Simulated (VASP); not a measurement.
# BrNO (P2_1/c) in VASP: further runs, part 2 of 2

VASP 6.6.1. The steps go on from the part before.

### 3 Single point, PBE-based screened hybrid with 60 % exact exchange

The input, POSCAR:

```
BrNO
1.0
    6.4928680000      0.0000000000      0.0000000000
    0.0000000000      6.2616190000      0.0000000000
   -4.5099260000      0.0000000000      6.5524000000
Br N O
4 4 4
Direct
    0.8149301451      0.6530081721      0.0693035010
    0.1850698549      0.1530081721      0.4306964990
    0.1850698549      0.3469918279      0.9306964990
    0.8149301451      0.8469918279      0.5693035010
    0.7535491535      0.1760575919      0.3784998518
    0.2464508465      0.6760575919      0.1215001482
    0.2464508465      0.8239424081      0.6215001482
    0.7535491535      0.3239424081      0.8784998518
    0.7293037313      0.3212916127      0.4494705311
    0.2706962687      0.8212916127      0.0505294689
    0.2706962687      0.6787083873      0.5505294689
    0.7293037313      0.1787083873      0.9494705311
```

The input, INCAR.step1:

```
SYSTEM = BrNO
PREC = Accurate
ENCUT = 520
EDIFF = 1E-5
ISMEAR = 0
SIGMA = 0.01
LREAL = .FALSE.
LASPH = .TRUE.
NELM = 120
ALGO = Normal
ISIF = 2
LWAVE = .TRUE.
LCHARG = .FALSE.
GGA = PE
NBANDS = 48
GGA_COMPAT = .FALSE.
LUSENCCL = .FALSE.
```

The input, INCAR.step2:

```
SYSTEM = BrNO
PREC = Accurate
ENCUT = 520
EDIFF = 1E-6
ISMEAR = 0
SIGMA = 0.01
LREAL = .FALSE.
LASPH = .TRUE.
NELM = 120
ALGO = Normal
ISIF = 2
LWAVE = .FALSE.
LCHARG = .FALSE.
GGA = PE
LHFCALC = .TRUE.
AEXX = 0.6
HFSCREEN = 0.2078
PRECFOCK = Fast
ISTART = 1
NBANDS = 48
GGA_COMPAT = .FALSE.
LUSENCCL = .FALSE.
```

The input, KPOINTS:

```
regular mesh
0
G
  2 2 2
  0 0 0
```

Potentials or basis: VASP PAW PBE potentials, release 64 (Br, N, O).

Run with:

```
$ cat potpaw_PBE.64/Br/POTCAR potpaw_PBE.64/N/POTCAR potpaw_PBE.64/O/POTCAR > POTCAR
$ cp INCAR.step1 INCAR
$ mpirun -np 1 vasp_std > vasp.out
$ cp INCAR.step2 INCAR
$ mpirun -np 1 vasp_std > vasp.out
```

OUTCAR:

```text
SYSTEM = BrNO
   PREC = Accurate
   ENCUT = 520
   EDIFF = 1E-6
   ISMEAR = 0
   LREAL = .FALSE.
   LASPH = .TRUE.
   NELM = 120
   ISIF = 2
   GGA = PE
   LHFCALC = .TRUE.
   AEXX = 0.6
   HFSCREEN = 0.2078
   PRECFOCK = Fast
   ISTART = 1

 ion  position               nearest neighbor table
   1  0.815  0.653  0.069-
   2  0.185  0.153  0.431-
   3  0.185  0.347  0.931-
   4  0.815  0.847  0.569-
   5  0.754  0.176  0.378-   9 1.13
   6  0.246  0.676  0.122-  10 1.13
   7  0.246  0.824  0.622-  11 1.13
   8  0.754  0.324  0.878-  12 1.13
   9  0.729  0.321  0.449-   5 1.13
  10  0.271  0.821  0.051-   6 1.13
  11  0.271  0.679  0.551-   7 1.13
  12  0.729  0.179  0.949-   8 1.13

  LATTYP: Found a simple monoclinic cell.
 ALAT       =     6.4928680000
 B/A-ratio  =     0.9643841520
 C/A-ratio  =     1.0543684264
[... 201 lines left out ...]

 k-point     1 :       0.0000    0.0000    0.0000
  band No.  band energies     occupation
      1     -36.1801      2.00000
      2     -36.1662      2.00000
      3     -36.1639      2.00000
      4     -36.1627      2.00000
      5     -19.0782      2.00000
      6     -19.0519      2.00000
[... 397 lines left out ...]
     47       8.4982      0.00000
     48       8.4982      0.00000

------------------------ aborting loop because EDIFF is reached ----------------------------------------

  FORCE on cell =-STRESS in cart. coord.  units (eV):
  Direction    XX          YY          ZZ          XY          YZ          ZX
  --------------------------------------------------------------------------------------
  -------------------------------------------------------------------------------------
  Total       -3.2617761    -14.7920761     -2.8693566      0.0000000      0.0000000      3.8754102
  in kB      -19.6173851    -88.9643684    -17.2572459      0.0000000      0.0000000     23.3079806
  external PRESSURE =     -41.9463331 kB  Pullay stress =       0.0000000 kB

 VOLUME and BASIS-vectors are now :
 -----------------------------------------------------------------------------
  energy-cutoff  :      520.00
  volume of cell :      266.39
      direct lattice vectors                 reciprocal lattice vectors
     6.492868000  0.000000000  0.000000000     0.154015144 -0.000000000  0.106006487
     0.000000000  6.261619000  0.000000000     0.000000000  0.159703106 -0.000000000
    -4.509926000  0.000000000  6.552400000     0.000000000  0.000000000  0.152615835

 POSITION                                       TOTAL-FORCE (eV/Angst)
 -----------------------------------------------------------------------------------
      4.97868      4.08889      0.45410        -0.035957     -0.288237     -0.207127
     -0.74078      0.95808      2.82210         0.035957     -0.288237      0.207127
     -2.99574      2.17273      6.09830         0.035957      0.288237      0.207127
      2.72372      5.30354      3.73030        -0.035957      0.288237     -0.207127
      3.18569      1.10241      2.48008        -2.040032      3.349389      1.892569
      1.05222      4.23322      0.79612         2.040032      3.349389     -1.892569
     -1.20275      5.15921      4.07232         2.040032     -3.349389     -1.892569
      0.93073      2.02840      5.75628        -2.040032     -3.349389      1.892569
      2.70819      2.01181      2.94511         1.952113     -3.672937     -1.798705
      1.52971      5.14262      0.33109        -1.952113     -3.672937      1.798705
     -0.72525      4.24981      3.60729        -1.952113      3.672937      1.798705
      0.45323      1.11900      6.22131         1.952113      3.672937     -1.798705
 -----------------------------------------------------------------------------------
    total drift:                                0.000000      0.000000      0.000000

  FREE ENERGIE OF THE ION-ELECTRON SYSTEM (eV)
  ---------------------------------------------------
  free  energy   TOTEN  =       -99.0254397546 eV

  energy  without entropy=      -99.0254397546  energy(sigma->0) =      -99.02543975
```

OUTCAR.step1:

```text
SYSTEM = BrNO
   PREC = Accurate
   ENCUT = 520
   EDIFF = 1E-5
   ISMEAR = 0
   LREAL = .FALSE.
   LASPH = .TRUE.
   NELM = 120
[... 653 lines left out ...]
      1.52971      5.14262      0.33109         0.749581      1.458166     -0.737242
     -0.72525      4.24981      3.60729         0.749581     -1.458166     -0.737242
      0.45323      1.11900      6.22131        -0.749581     -1.458166      0.737242
 -----------------------------------------------------------------------------------
    total drift:                                0.000000      0.000000     -0.000000

  FREE ENERGIE OF THE ION-ELECTRON SYSTEM (eV)
  ---------------------------------------------------
  free  energy   TOTEN  =       -58.3973048318 eV

  energy  without entropy=      -58.3973048318  energy(sigma->0) =      -58.39730483
```

OSZICAR.step1:

```text
N       E                     dE             d eps       ncg     rms          rms(c)
DAV:   1     0.533105909887E+03    0.53311E+03   -0.33695E+04   768   0.130E+03
DAV:   2    -0.121066821864E+02   -0.54521E+03   -0.53248E+03  1040   0.289E+02
DAV:   3    -0.598286909159E+02   -0.47722E+02   -0.47069E+02   848   0.928E+01
DAV:   4    -0.604936697856E+02   -0.66498E+00   -0.66299E+00   952   0.126E+01
DAV:   5    -0.605032631322E+02   -0.95933E-02   -0.95919E-02   904   0.143E+00    0.139E+01
DAV:   6    -0.587832232800E+02    0.17200E+01   -0.35283E+00   952   0.941E+00    0.774E+00
DAV:   7    -0.584828401120E+02    0.30038E+00   -0.85057E-01   896   0.543E+00    0.425E+00
DAV:   8    -0.584081220643E+02    0.74718E-01   -0.50505E-01   864   0.288E+00    0.110E+00
DAV:   9    -0.583972304995E+02    0.10892E-01   -0.35164E-02   896   0.120E+00    0.522E-01
DAV:  10    -0.583974873808E+02   -0.25688E-03   -0.20668E-02   864   0.653E-01    0.253E-01
DAV:  11    -0.583970984433E+02    0.38894E-03   -0.13410E-03   880   0.281E-01    0.919E-02
DAV:  12    -0.583972833796E+02   -0.18494E-03   -0.55979E-04   856   0.114E-01    0.336E-02
DAV:  13    -0.583973066013E+02   -0.23222E-04   -0.83289E-05   904   0.440E-02    0.153E-02
DAV:  14    -0.583973048318E+02    0.17696E-05   -0.84540E-06   544   0.184E-02
   1 F= -.58397305E+02 E0= -.58397305E+02  d E =-.460754E-13
```

Wall time 16 min (1 × NVIDIA H100 80GB with 1 thread of AMD EPYC 7R13 (Zen 3), shared host); peak memory 1.4 GiB.

Results:

```
Free energy            : -99.0254 eV
Pressure               : -4.2 GPa
Largest force          : 4.532 eV/Å
Band gap on the k mesh : 4.17 eV
```

Forces in eV/Å, atoms in the order of the input:
```
Br  -0.036 -0.288 -0.207
Br   0.036 -0.288  0.207
Br   0.036  0.288  0.207
Br  -0.036  0.288 -0.207
N   -2.040  3.349  1.893
N    2.040  3.349 -1.893
N    2.040 -3.349 -1.893
N   -2.040 -3.349  1.893
O    1.952 -3.673 -1.799
O   -1.952 -3.673  1.799
O   -1.952  3.673  1.799
O    1.952  3.673 -1.799
```

Caveat: the k points lie up to 0.51 Å⁻¹ apart; the standard files for N, O and F lose accuracy on very short bonds; the PAW data sets were made with another functional, which shifts forces and pressure a little.

### 4 Single point, PBE-based screened hybrid with 75 % exact exchange

POSCAR is that of step 3.

The input, INCAR.step1:

```
PREC     = Accurate       # precision mode
ENCUT    = 520            # plane-wave cutoff, eV
EDIFF    = 1E-5           # SCF threshold, eV
ISMEAR   = 0              # smearing method
SIGMA    = 0.01           # smearing width, eV
LREAL    = F              # projectors in reciprocal space
LASPH    = T              # aspherical terms in the spheres
NELM     = 120            # most SCF steps
ALGO     = Normal         # electronic algorithm
ISIF     = 2              # what is computed and relaxed
LWAVE    = T              # write WAVECAR
LCHARG   = F              # write CHGCAR
NBANDS   = 48             # bands
GGA      = PE             # functional
GGA_COMPAT= F            
LUSENCCL = F
```

The input, INCAR.step2:

```
PREC     = Accurate       # precision mode
ENCUT    = 520            # plane-wave cutoff, eV
EDIFF    = 1E-6           # SCF threshold, eV
ISMEAR   = 0              # smearing method
SIGMA    = 0.01           # smearing width, eV
LREAL    = F              # projectors in reciprocal space
LASPH    = T              # aspherical terms in the spheres
NELM     = 120            # most SCF steps
ALGO     = Normal         # electronic algorithm
ISIF     = 2              # what is computed and relaxed
LWAVE    = F              # write WAVECAR
LCHARG   = F              # write CHGCAR
GGA      = PE             # functional
LHFCALC  = T              # exact exchange
AEXX     = 0.75           # exact-exchange fraction
HFSCREEN = 0.2078         # screening, 1/A
PRECFOCK = Fast         
NBANDS   = 48             # bands
ISTART   = 1            
GGA_COMPAT= F            
LUSENCCL = F
```

The input, KPOINTS:

```
Automatic mesh
0
Gamma
  2 2 2
```

Run with:

```
$ cat potpaw_PBE.64/Br/POTCAR potpaw_PBE.64/N/POTCAR potpaw_PBE.64/O/POTCAR > POTCAR
$ cp INCAR.step1 INCAR
$ mpirun -np 1 vasp_std > vasp.out
$ cp INCAR.step2 INCAR
$ mpirun -np 1 vasp_std > vasp.out
```

Wall time 16 min (1 × NVIDIA H100 80GB with 1 thread of AMD EPYC 7R13 (Zen 3), shared host); peak memory 1.4 GiB.

The run converged. Its results:

| Item | Value |
| --- | --- |
| Free energy | -109.7593 eV |
| Pressure | -5.7 GPa |
| Largest force | 6.051 eV/Å |
| Band gap on the k mesh | 4.94 eV |

Forces on the atoms (eV/Å):
```
Br  -0.082 -0.314 -0.232
Br   0.082 -0.314  0.232
Br   0.082  0.314  0.232
Br  -0.082  0.314 -0.232
N   -2.724  4.553  2.501
N    2.724  4.553 -2.501
N    2.724 -4.553 -2.501
N   -2.724 -4.553  2.501
O    2.599 -4.906 -2.407
O   -2.599 -4.906  2.407
O   -2.599  4.906  2.407
O    2.599  4.906 -2.407
```

Stress tensor (GPa, compression positive):
```
 -2.65   0.00   3.04
  0.00 -11.92   0.00
  3.04   0.00  -2.60
```

Levels at points of the mesh, in eV from the valence-band top:
| k point | band 33 | band 34 | band 35 | band 36 | band 37 | band 38 | band 39 | band 40 |
| --- | --- | --- | --- | --- | --- | --- | --- | --- |
| (0.00, 0.00, 0.00) | -0.40 | -0.33 | -0.14 | 0.00 | 4.94 | 5.28 | 5.31 | 5.53 |
| (0.50, 0.00, 0.00) | -0.60 | -0.36 | -0.27 | -0.05 | 5.09 | 5.15 | 5.59 | 5.64 |
| (0.00, 0.50, 0.00) | -0.42 | -0.42 | -0.02 | -0.02 | 5.17 | 5.17 | 5.36 | 5.36 |
| (0.50, 0.50, 0.00) | -0.56 | -0.56 | -0.42 | -0.42 | 5.18 | 5.18 | 5.51 | 5.51 |
| (0.00, 0.00, 0.50) | -0.38 | -0.38 | -0.08 | -0.08 | 5.09 | 5.09 | 5.53 | 5.53 |
| (0.50, 0.00, 0.50) | -0.53 | -0.53 | -0.44 | -0.44 | 5.12 | 5.12 | 5.61 | 5.61 |
| (0.00, 0.50, 0.50) | -0.47 | -0.47 | -0.10 | -0.10 | 5.35 | 5.35 | 5.49 | 5.49 |
| (0.50, 0.50, 0.50) | -0.74 | -0.74 | -0.27 | -0.27 | 5.17 | 5.17 | 5.70 | 5.70 |

Caveat: the k points lie up to 0.51 Å⁻¹ apart; the standard files for N, O and F lose accuracy on very short bonds; the PAW data sets were made with another functional, which shifts forces and pressure a little. A k mesh can miss the band edges.

### 5 Overview

| level | share of exact exchange | gap on the mesh (eV) | pressure (GPa) | largest force (eV/Å) |
| --- | --- | --- | --- | --- |
| PBE-based screened hybrid with 35 % exact exchange | 0.35 | 2.97 | -1.5 | 1.93 |
| PBE-based screened hybrid with 60 % exact exchange | 0.6 | 4.17 | -4.2 | 4.53 |
| PBE-based screened hybrid with 75 % exact exchange | 0.75 | 4.94 | -5.7 | 6.05 |

Alike in all rows: task single point; potentials or basis VASP PAW PBE potentials, release 64 (Br, N, O); no spin polarisation; cell as given; k mesh 2 × 2 × 2; cutoff (eV) 520; smearing gaussian 0.01 eV.

Caveats: all runs use coarse meshes; the standard files for N, O and F lose accuracy on very short bonds; the PAW data sets were made with another functional, which shifts forces and pressure a little.

Total energies depend on the potentials used, so only differences within one code and one set of settings carry meaning.
